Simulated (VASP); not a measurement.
# LaMg (Pm-3m) in VASP: further runs, part 2 of 3

VASP 6.6.1. Earlier steps stand in the parts before.

### 3 Single point, PBEsol

This run uses another cell than the first one, of 28.83 Å³/atom, 1.028 times its volume.

Contents of INCAR:

```
PREC = Accurate
ENCUT = 520
EDIFF = 1E-6
ISMEAR = 1
SIGMA = 0.15
LREAL = False
LASPH = True
NELM = 60
ALGO = Normal
ISIF = 2
LWAVE = False
LCHARG = False
GGA = PS
NBANDS = 14
```

Contents of KPOINTS:

```
regular mesh
0
Gamma
  6 6 6
```

Contents of POSCAR:

```
LaMg
1.0
    3.8632881554      0.0000000000      0.0000000000
    0.0000000000      3.8632881554      0.0000000000
    0.0000000000      0.0000000000      3.8632881554
La Mg
1 1
Direct
    0.5000000000      0.5000000000      0.5000000000
    0.0000000000      0.0000000000      0.0000000000
```

Potentials or basis: VASP PAW PBE potentials, release 64 (La, Mg).

The run is started by

```console
cat potpaw_PBE.64/La/POTCAR potpaw_PBE.64/Mg/POTCAR > POTCAR
mpirun -np 1 vasp_std > vasp.out
```

OUTCAR:

```text
PREC = Accurate
   ENCUT = 520
   EDIFF = 1E-6
   ISMEAR = 1
   LREAL = False
   LASPH = True
   NELM = 60
   ISIF = 2
   GGA = PS

 ion  position               nearest neighbor table
   1  0.500  0.500  0.500-   2 3.35   2 3.35   2 3.35   2 3.35   2 3.35   2 3.35   2 3.35   2 3.35

   2  0.000  0.000  0.000-   1 3.35   1 3.35   1 3.35   1 3.35   1 3.35   1 3.35   1 3.35   1 3.35

  LATTYP: Found a simple cubic cell.
 ALAT       =     3.8632881554

  Lattice vectors:

[... 521 lines left out ...]
------------------------ aborting loop because EDIFF is reached ----------------------------------------

  FORCE on cell =-STRESS in cart. coord.  units (eV):
  Direction    XX          YY          ZZ          XY          YZ          ZX
  --------------------------------------------------------------------------------------
  -------------------------------------------------------------------------------------
  Total        0.6064968      0.6064968      0.6064968      0.0000000      0.0000000      0.0000000
  in kB       16.8526350     16.8526350     16.8526350      0.0000000      0.0000000      0.0000000
  external PRESSURE =      16.8526350 kB  Pullay stress =       0.0000000 kB

 VOLUME and BASIS-vectors are now :
 -----------------------------------------------------------------------------
  energy-cutoff  :      520.00
  volume of cell :       57.66
      direct lattice vectors                 reciprocal lattice vectors
     3.863288155  0.000000000  0.000000000     0.258846858  0.000000000  0.000000000
     0.000000000  3.863288155  0.000000000     0.000000000  0.258846858  0.000000000
     0.000000000  0.000000000  3.863288155     0.000000000  0.000000000  0.258846858

 POSITION                                       TOTAL-FORCE (eV/Angst)
 -----------------------------------------------------------------------------------
      1.93164      1.93164      1.93164         0.000000      0.000000      0.000000
      0.00000      0.00000      0.00000         0.000000      0.000000      0.000000
 -----------------------------------------------------------------------------------
    total drift:                                0.000000      0.000000     -0.000000

  FREE ENERGIE OF THE ION-ELECTRON SYSTEM (eV)
  ---------------------------------------------------
  free  energy   TOTEN  =        -7.2225209051 eV

  energy  without entropy=       -7.2157446431  energy(sigma->0) =       -7.22026215
```

Run time: 17 s. Hardware: 1 thread of Intel Xeon Platinum 8488C (Sapphire Rapids), shared host; peak memory 0.19 GiB.

Results:

```yaml
Free_energy: -7.2225 eV
Pressure: 1.7 GPa
```

Levels at points of the mesh, in eV from the Fermi level:
| k point | band 5 | band 6 | band 7 | band 8 | band 9 | band 10 |
| --- | --- | --- | --- | --- | --- | --- |
| (0.00, 0.00, 0.00) | -4.84 | -0.63 | -0.63 | 1.94 | 1.94 | 1.94 |
| (0.50, 0.00, 0.00) | -2.28 | -1.82 | 0.21 | 1.40 | 1.40 | 1.58 |
| (0.50, 0.50, 0.00) | -2.95 | -0.09 | 0.76 | 0.76 | 1.92 | 1.98 |
| (0.50, 0.50, 0.50) | -1.62 | -1.62 | -1.62 | 0.48 | 2.03 | 2.03 |

Caveat: the PAW data sets were made with another functional, which shifts forces and pressure a little; spin-orbit coupling is left out, which moves the levels of the heavy elements.

### 4 Single point, PBEsol

This run uses another cell than the first one, of 29.61 Å³/atom, 1.056 times its volume.

Contents of INCAR:

```
SYSTEM = LaMg
PREC     = Accurate       ! precision mode
ENCUT    = 520            ! plane-wave cutoff, eV
EDIFF    = 1E-6           ! SCF threshold, eV
ISMEAR   = 1              ! smearing method
SIGMA    = 0.15           ! smearing width, eV
LREAL    = .FALSE.        ! projectors in reciprocal space
LASPH    = .TRUE.         ! aspherical terms in the spheres
NELM     = 80             ! most SCF steps
ALGO     = Normal         ! electronic algorithm
ISIF     = 2              ! what is computed and relaxed
LWAVE    = .FALSE.        ! write WAVECAR
LCHARG   = .FALSE.        ! write CHGCAR
GGA      = PS             ! functional
NBANDS   = 14             ! bands
```

Contents of KPOINTS:

```
Automatic mesh
0
G
  6 6 6
  0 0 0
```

Contents of POSCAR:

```
LaMg
1.0
    3.8977836249      0.0000000000      0.0000000000
    0.0000000000      3.8977836249      0.0000000000
    0.0000000000      0.0000000000      3.8977836249
La Mg
1 1
Direct
    0.5000000000      0.5000000000      0.5000000000
    0.0000000000      0.0000000000      0.0000000000
```

Potentials or basis: VASP PAW PBE potentials, release 64 (La, Mg).

The run is started by

```console
cat potpaw_PBE.64/La/POTCAR potpaw_PBE.64/Mg/POTCAR > POTCAR
mpirun -np 1 vasp_std > vasp.out
```

OUTCAR:

```text
SYSTEM = LaMg
   PREC = Accurate
   ENCUT = 520
   EDIFF = 1E-6
   ISMEAR = 1
   LREAL = .FALSE.
   LASPH = .TRUE.
   NELM = 80
   ISIF = 2
   GGA = PS

 ion  position               nearest neighbor table
   1  0.500  0.500  0.500-   2 3.38   2 3.38   2 3.38   2 3.38   2 3.38   2 3.38   2 3.38   2 3.38

   2  0.000  0.000  0.000-   1 3.38   1 3.38   1 3.38   1 3.38   1 3.38   1 3.38   1 3.38   1 3.38

  LATTYP: Found a simple cubic cell.
 ALAT       =     3.8977836249

  Lattice vectors:

 A1 = (   3.8977836249,   0.0000000000,   0.0000000000)
 A2 = (   0.0000000000,   3.8977836249,   0.0000000000)
 A3 = (   0.0000000000,   0.0000000000,   3.8977836249)

Analysis of symmetry for initial positions (statically):
=====================================================================
 Subroutine PRICEL returns:
 Original cell was already a primitive cell.

 Routine SETGRP: Setting up the symmetry group for a
 simple cubic supercell.

 Subroutine GETGRP returns: Found 48 space group operations
 (whereof 48 operations were pure point group operations)
 out of a pool of 48 trial point group operations.

The static configuration has the point symmetry O_h .

Analysis of symmetry for dynamics (positions and initial velocities):
=====================================================================
 Subroutine PRICEL returns:
 Original cell was already a primitive cell.

 Routine SETGRP: Setting up the symmetry group for a
 simple cubic supercell.

 Subroutine GETGRP returns: Found 48 space group operations
 (whereof 48 operations were pure point group operations)
 out of a pool of 48 trial point group operations.

The dynamic configuration has the point symmetry O_h .

 Subroutine INISYM returns: Found 48 space group operations
 (whereof 48 operations are pure point group operations),
 and found     1 'primitive' translations

----------------------------------------------------------------------------------------

                                     Primitive cell

  volume of cell :      59.2179

  direct lattice vectors                    reciprocal lattice vectors
     3.897783625  0.000000000  0.000000000     0.256556058  0.000000000  0.000000000
     0.000000000  3.897783625  0.000000000     0.000000000  0.256556058  0.000000000
     0.000000000  0.000000000  3.897783625     0.000000000  0.000000000  0.256556058

  length of vectors
     3.897783625  3.897783625  3.897783625     0.256556058  0.256556058  0.256556058

  position of ions in fractional coordinates (direct lattice)
     0.500000000  0.500000000  0.500000000
     0.000000000  0.000000000  0.000000000

  ion indices of the primitive-cell ions
   primitive index   ion index
                 1           1
                 2           2

----------------------------------------------------------------------------------------

 KPOINTS: Automatic mesh

Automatic generation of k-mesh.
 Grid dimensions read from file:
 generate k-points for:    6    6    6

 Generating k-lattice:

  Cartesian coordinates                     Fractional coordinates (reciprocal lattice)
     0.042759343  0.000000000  0.000000000     0.166666667  0.000000000  0.000000000
[... 35 lines left out ...]
  0.500000  0.500000  0.500000      1.000000
   k-points           NKPTS =     20   k-points in BZ     NKDIM =     20   number of bands    NBANDS=     14
   number of dos      NEDOS =    301   number of ions     NIONS =      2
   total plane-waves  NPLWV =  27000
   dimension x,y,z NGX =    30 NGY =   30 NGZ =   30
   dimension x,y,z NGXF=    60 NGYF=   60 NGZF=   60
   ions per type =               1   1
   NGX,Y,Z   is equivalent  to a cutoff of  12.80, 12.80, 12.80 a.u.
   NGXF,Y,Z  is equivalent  to a cutoff of  25.59, 25.59, 25.59 a.u.
 SYSTEM =  LaMg
   PREC   = accura    normal or accurate (medium, high low for compatibility)
   ISTART =      0    job   : 0-new  1-cont  2-samecut
   ICHARG =      2    charge: 1-file 2-atom 10-const
   ISPIN  =      1    spin polarized calculation?
   LNONCOLLINEAR =      F non collinear calculations
   LSORBIT =      F    spin-orbit coupling
   LASPH  =      T    aspherical Exc in radial PAW
   ENCUT  =  520.0 eV  38.22 Ry    6.18 a.u.   7.25  7.25  7.25*2*pi/ulx,y,z
   NELM   =     80;   NELMIN=  2; NELMDL= -5     # of ELM steps
   EDIFF  = 0.1E-05   stopping-criterion for ELM
   LREAL  =      F    real-space projection
   EDIFFG = 0.1E-04   stopping-criterion for IOM
   NSW    =      0    number of steps for IOM
   IBRION =     -1    ionic relax: 0-MD 1-quasi-New 2-CG
   NFREE  =      0    steps in history (QN), initial steepest desc. (CG)
   ISIF   =      2    stress and relaxation
   ISYM   =      2    0-nonsym 1-usesym 2-fastsym
   POTIM  = 0.5000    time-step for ionic-motion
   TEBEG  =    0.0;   TEEND  =   0.0 temperature during run
   PSTRESS=    0.0 pullay stress
   NELECT =      13.0000    total number of electrons
   NUPDOWN=      -1.0000    fix difference up-down
   EMIN   =  10.00;   EMAX   =-10.00  energy-range for DOS
   EFERMI =   0.00;   METHOD = LEGACY
   ISMEAR =     1;   SIGMA  =   0.15  broadening in eV -4-tet -1-fermi 0-gaus
   EFERMI_NEDOS =   21; number of points for ismear=-14 and -15
   IALGO  =     38    algorithm
   IMIX   =      4    mixing-type and parameters
     AMIX     =   0.40;   BMIX     =  1.00
     AMIX_MAG =   1.60;   BMIX_MAG =  1.00
  volume/ion in A,a.u.               =      29.61       199.81
  Fermi-wavevector in a.u.,A,eV,Ry     =   0.987578  1.866252 13.269911  0.975311
  Thomas-Fermi vector in A             =   2.119043
   LORBIT       =      0    0 simple, 1 ext, 2 COOP (PROOUT), +10 PAW based schemes
   GGA     = PS    functional components
   LHFCALC =     F    Hartree Fock is set to
   AEXX    =    0.0000 exact exchange contribution
   IVDW    =     0    specifies the selected vdW correction
   LEPSILON=     F    determine dielectric tensor
   LRPA    =     F    only Hartree local field effects (RPA)
 non-spin polarized calculation
 Methfessel and Paxton  Order N= 1 SIGMA  =   0.15
  energy-cutoff  :      520.00
  volume of cell :       59.22
 maximum number of plane-waves:      1628
 NGX is ok and might be reduce to    30
   NGX = 15   NGY = 15   NGZ = 15

 number of electron      13.0000002 magnetization

 Free energy of the ion-electron system (eV)
  ---------------------------------------------------
  ext. energy  EPLUGINS =         0.00000000
  ---------------------------------------------------
  free energy    TOTEN  =        -7.23377871 eV

  energy without entropy =       -7.22747841  energy(sigma->0) =       -7.23167861

 E-fermi :   5.6855     XC(G=0):  -9.3044

 val. band max:        5.6748114603   @ k =   0.3333   0.3333   0.1667
 cond. band min:       5.7371986959   @ k =   0.3333   0.1667   0.1667
 fundamental gap:      0.0623872355
 Fermi energy:         5.6855011678

 k-point     1 :       0.0000    0.0000    0.0000
  band No.  band energies     occupation
      1     -27.0470      2.00000
      2     -10.4836      2.00000
      3     -10.4836      2.00000
      4     -10.4836      2.00000
      5       0.8781      2.00000
      6       5.0932      2.00000
      7       5.0932      2.00000
      8       7.5475     -0.00000
      9       7.5475     -0.00000
     10       7.5475     -0.00000
     11       7.6330     -0.00000
     12       7.6330     -0.00000
     13       7.6330     -0.00000
     14       7.8358     -0.00000
[... 309 lines left out ...]
      1     -26.9213      2.00000
      2     -10.8953      2.00000
      3     -10.8953      2.00000
      4     -10.8953      2.00000
      5       4.1163      2.00000
      6       4.1163      2.00000
      7       4.1163      2.00000
      8       6.1205     -0.00032
      9       7.6396     -0.00000
     10       7.6396     -0.00000
     11       7.6396     -0.00000
     12       7.8766     -0.00000
     13       7.8766     -0.00000
     14       7.8766     -0.00000

------------------------ aborting loop because EDIFF is reached ----------------------------------------

  FORCE on cell =-STRESS in cart. coord.  units (eV):
  Direction    XX          YY          ZZ          XY          YZ          ZX
  --------------------------------------------------------------------------------------
  -------------------------------------------------------------------------------------
  Total        0.2321561      0.2321561      0.2321561     -0.0000000     -0.0000000      0.0000000
  in kB        6.2811251      6.2811251      6.2811251     -0.0000000     -0.0000000      0.0000000
  external PRESSURE =       6.2811251 kB  Pullay stress =       0.0000000 kB

 VOLUME and BASIS-vectors are now :
 -----------------------------------------------------------------------------
  energy-cutoff  :      520.00
  volume of cell :       59.22
      direct lattice vectors                 reciprocal lattice vectors
     3.897783625  0.000000000  0.000000000     0.256556058  0.000000000  0.000000000
     0.000000000  3.897783625  0.000000000     0.000000000  0.256556058  0.000000000
     0.000000000  0.000000000  3.897783625     0.000000000  0.000000000  0.256556058

 POSITION                                       TOTAL-FORCE (eV/Angst)
 -----------------------------------------------------------------------------------
      1.94889      1.94889      1.94889         0.000000      0.000000      0.000000
      0.00000      0.00000      0.00000         0.000000      0.000000      0.000000
 -----------------------------------------------------------------------------------
    total drift:                                0.000000      0.000000     -0.000000

  FREE ENERGIE OF THE ION-ELECTRON SYSTEM (eV)
  ---------------------------------------------------
  free  energy   TOTEN  =        -7.2337787064 eV

  energy  without entropy=       -7.2274784053  energy(sigma->0) =       -7.23167861
```

Run time: 15 s. Hardware: 1 thread of Intel Xeon Platinum 8488C (Sapphire Rapids), shared host; peak memory 0.18 GiB.

Results:

```
Free energy : -7.2338 eV
Pressure    : 0.6 GPa
```

Levels at points of the mesh, in eV from the Fermi level:
```
           k point  band 5  band 6  band 7  band 8  band 9  band 10
(0.00, 0.00, 0.00)   -4.81   -0.59   -0.59    1.86    1.86     1.86
(0.50, 0.00, 0.00)   -2.27   -1.88    0.22    1.37    1.37     1.54
(0.50, 0.50, 0.00)   -2.89   -0.10    0.70    0.70    1.85     1.91
(0.50, 0.50, 0.50)   -1.57   -1.57   -1.57    0.43    1.95     1.95
```

Caveat: the PAW data sets were made with another functional, which shifts forces and pressure a little; spin-orbit coupling is left out, which moves the levels of the heavy elements.

[end of part 2 of 3]
